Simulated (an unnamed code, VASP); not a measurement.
# Ir (fcc): VASP beside the unnamed code, part 2 of 2

Wanted: the spread between two codes on one cell, functional and k mesh. The cell is taken from a series of runs on this material, whose earlier steps may have relaxed, scaled, displaced or heated it; both programs get it as it stands.

VASP 6.6.1 and the unnamed code.

So far. Step 2 (unnamed code: single point, PBE0): The run ends at a pressure of -12.92 GPa.

### 3. VASP: single point, PBE0

Level of this step: PBE0; plane waves and PAW (Ir) (VASP).

The same cell, functional, mesh and smearing now go to VASP, with its own data sets.

Lines of VASP's logs that name or quote its potential files are left out.

The run reads the wave functions of an earlier VASP run, which isn't shown here.

Input file INCAR:

```
SYSTEM = Ir
PREC = Accurate
ENCUT = 400
EDIFF = 1E-06
NELM = 100
ISMEAR = -1
SIGMA = 0.05
LREAL = .FALSE.
ALGO = Normal
LHFCALC = .TRUE.
AEXX = 0.25
GGA = PE
LASPH = .TRUE.
NBANDS = 10
PRECFOCK = Fast
LORBIT = 11
LWAVE = .FALSE.
LCHARG = .FALSE.
KPAR = 8
ISIF = 2
```

Input file POSCAR:

```
Ir
1.0
    0.0000000000      1.9352587737      1.9352587737
    1.9352587737      0.0000000000      1.9352587737
    1.9352587737      1.9352587737      0.0000000000
Ir
1
Direct
    0.0000000000      0.0000000000      0.0000000000
```

Input file KPOINTS:

```
Automatic mesh
0
Gamma
10 10 10
0 0 0
```

PAW data sets: Ir (PBE family, release 64).

Run with:

```bash
$ mpirun -np 8 vasp_std
```

Numbers of over 12 decimals in the logs are rounded to 6 here.

Log:

```text
[banner, memory and clock lines left out]
running    8 mpi-ranks, on    1 nodes
 distrk:  each k-point on    1 cores,    8 groups
 distr:  one band on    1 cores,    1 groups

 POSCAR found type information on POSCAR Ir
 POSCAR found :  1 types and       1 ions
|                                                                             |
|           W    W    AA    RRRRR   N    N  II  N    N   GGGG   !!!           |
|           W    W   A  A   R    R  NN   N  II  NN   N  G    G  !!!           |
|           W    W  A    A  R    R  N N  N  II  N N  N  G       !!!           |
|           W WW W  AAAAAA  RRRRR   N  N N  II  N  N N  G  GGG   !            |
|           WW  WW  A    A  R   R   N   NN  II  N   NN  G    G                |
|           W    W  A    A  R    R  N    N  II  N    N   GGGG   !!!           |
|                                                                             |
|     For optimal performance we recommend to set                             |
|       NCORE = 2 up to number-of-cores-per-socket                            |
|     NCORE specifies how many cores store one orbital (NPAR=cpu/NCORE).      |
|     This setting can greatly improve the performance of VASP for DFT.       |
|     The default, NCORE=1 might be grossly inefficient on modern             |
|     multi-core architectures or massively parallel machines. Do your        |
|     Unfortunately you need to use the default for GW and RPA                |
|     calculations (for HF NCORE is supported but not extensively tested      |
|     yet).                                                                   |
|                                                                             |

 LDA part: xc-table for (Slater+PW92), standard interpolation
 found WAVECAR, reading the header
 POSCAR, INCAR and KPOINTS ok, starting setup
 FFT: planning ... GRIDC
 FFT: planning ... GRID_SOFT
 FFT: planning ... GRID
 reading WAVECAR
 the WAVECAR file was read successfully
 initial charge from wavefunction
 entering main loop
       N       E                     dE             d eps       ncg     rms          rms(c)
DAV:   1    -0.109625957833E+02   -0.10963E+02   -0.19783E-01   998   0.304E+00    0.473E-01
DAV:   2    -0.109803001791E+02   -0.17704E-01   -0.21198E-02  1276   0.834E-01    0.371E-01
DAV:   3    -0.109900797675E+02   -0.97796E-02   -0.61160E-03  1370   0.405E-01    0.262E-01
DAV:   4    -0.109903434937E+02   -0.26373E-03   -0.85700E-04  1274   0.153E-01    0.172E-01
DAV:   5    -0.109903043936E+02    0.39100E-04   -0.84347E-05  1090   0.539E-02    0.109E-01
DAV:   6    -0.109902788828E+02    0.25511E-04   -0.91334E-06  1018   0.217E-02    0.669E-02
DAV:   7    -0.109902690711E+02    0.98117E-05   -0.19572E-06   968   0.112E-02    0.406E-02
DAV:   8    -0.109902657838E+02    0.32873E-05   -0.79836E-07   512   0.695E-03    0.246E-02
DAV:   9    -0.109902647684E+02    0.10154E-05   -0.38854E-07   488   0.463E-03    0.147E-02
DAV:  10    -0.109902644867E+02    0.28169E-06   -0.13791E-07   482   0.262E-03
   1 F= -.10990264E+02 E0= -.10989580E+02  d E =-.136878E-02
```

From OUTCAR (step 3):

```text
ion  position               nearest neighbor table
   1  0.000  0.000  0.000-

  LATTYP: Found a face centered cubic cell.
 ALAT       =     3.8705175474

 Subroutine GETGRP returns: Found 48 space group operations
 (whereof 48 operations were pure point group operations)

The static configuration has the point symmetry O_h .

 Found     47 irreducible k-points:

   k-points           NKPTS =     47   k-points in BZ     NKDIM =   1000   number of bands    NBANDS=     10

   dimension x,y,z NGX =    18 NGY =   18 NGZ =   18
   dimension x,y,z NGXF=    36 NGYF=   36 NGZF=   36

   ENCUT  =  400.0 eV  29.40 Ry    5.42 a.u.   4.46  4.46  4.46*2*pi/ulx,y,z

   NELECT =       9.0000    total number of electrons

 k-points in reciprocal lattice and weights: Automatic mesh
   0.00000000  0.00000000  0.00000000       0.001
   0.10000000  0.00000000  0.00000000       0.008
   0.20000000  0.00000000  0.00000000       0.008
   0.30000000  0.00000000  0.00000000       0.008
   0.40000000  0.00000000  0.00000000       0.008
   0.50000000  0.00000000  0.00000000       0.004
   0.10000000  0.10000000  0.00000000       0.006
   0.20000000  0.10000000  0.00000000       0.024
   0.30000000  0.10000000  0.00000000       0.024
[...]
-0.30000000  0.40000000  0.20000000       0.024
  -0.30000000  0.50000000  0.20000000       0.012

  exchange ACFDT corr.  =         0.00000000  see jH, gK, PRB 81, 115126

 average (electrostatic) potential at core
       1 -43.9977

 E-fermi :   9.4093

 k-point     1 :       0.0000    0.0000    0.0000
  band No.  band energies     occupation
    ...
      2       4.8737      2.00000
      3       4.8737      2.00000
      4       4.8737      2.00000
      5       7.3612      2.00000
      6       7.3612      2.00000
      7      25.4843      0.00000
      8      31.2277      0.00000
      9      31.2277      0.00000
     10      31.2277      0.00000

 k-point     2 :       0.1000    0.0000    0.0000
  band No.  band energies     occupation
    ...
      2       4.6529      2.00000
      3       5.0797      2.00000
      4       5.0797      2.00000
      5       7.2747      2.00000
      6       7.2747      2.00000
      7      26.2311      0.00000
      8      29.2678      0.00000
      9      31.9485      0.00000
     10      31.9485      0.00000

 k-point     3 :       0.2000    0.0000    0.0000
  band No.  band energies     occupation
    ...
      2       4.3369      2.00000
      3       5.3359      2.00000
      4       5.3359      2.00000
      5       7.4624      2.00000
      6       7.4624      2.00000
      7      26.3412      0.00000
      8      27.7758      0.00000
      9      33.8828      0.00000
     10      33.8828      0.00000

  Total       -0.9671273     -0.9671273     -0.9671273      0.0000000      0.0000000      0.0000000
  in kB     -106.8924658   -106.8924658   -106.8924658      0.0000000      0.0000000      0.0000000
  external PRESSURE =    -106.8924658 kB  Pullay stress =       0.0000000 kB

  energy-cutoff  :      400.00
  volume of cell :       14.50
      direct lattice vectors                 reciprocal lattice vectors
     0.000000000  1.935258774  1.935258774    -0.258363381  0.258363381  0.258363381
     1.935258774  0.000000000  1.935258774     0.258363381 -0.258363381  0.258363381
     1.935258774  1.935258774  0.000000000     0.258363381  0.258363381 -0.258363381

 POSITION                                       TOTAL-FORCE (eV/Angst)
 -----------------------------------------------------------------------------------
      0.00000      0.00000      0.00000        -0.000000     -0.000000     -0.000000
 -----------------------------------------------------------------------------------
    total drift:                                0.000000     -0.000000      0.000000

  FREE ENERGIE OF THE ION-ELECTRON SYSTEM (eV)
  ---------------------------------------------------
  free  energy   TOTEN  =       -10.9902644867 eV

  energy  without entropy=      -10.9888957057  energy(sigma->0) =      -10.98958010

 total charge
# of ion       s       p       d       tot
------------------------------------------
    1        0.666   0.712   6.948   8.326

[... 3 further parts left out ...]
```

This run has no spin polarisation. Its electron count is odd, so without a moment it is a metal by construction.

### 4. Side by side

Known differences besides the potentials themselves: exact exchange at q = 0 is treated differently, which shows on coarse meshes; VASP keeps PBE cores, the unnamed code makes them for the functional; the data sets hold 17 valence electrons in the unnamed code (on its default PAW (the set named soft_2) files) and 9 in VASP; the cutoff is 420 eV in the unnamed code and 400 eV in VASP; VASP takes a coarser grid for exact exchange (PRECFOCK = Fast). Total energies have different zeros and are not compared.

The two programs side by side:

```
      quantity  unnamed   VASP  difference
pressure (GPa)  -12.92  -10.69       -2.23
```

### 5. Summary of results

```
difference in pressure (single point, PBE0) : -2.2 GPa
```

**Reading.** The difference in pressure is -2.2 GPa (single point, PBE0), beyond the 1 GPa picked in this series as the mark of a large difference. The data sets hold unlike numbers of valence electrons (17 in the unnamed code and 9 in VASP), so part of the differences may come from the potentials. What causes the difference of the single point, PBE0 pair stays open here. How closely two codes agree says nothing of how well the functional describes the real material.

[Lines on the potential files, build, host, timing and source positions are cut from VASP's logs without a mark.]

[Logs are printed without paths, hosts, clocks, repeated set-up lines and the standing remarks that a program may print on its own settings, such as how far it seeks lower states.]

[Hosts, paths, dates, database ids (printed as entryN), source tags and the programs' standing remarks are cut or masked in the printed files.]

[VASP runs that did not converge can be left out without a line of their own.]
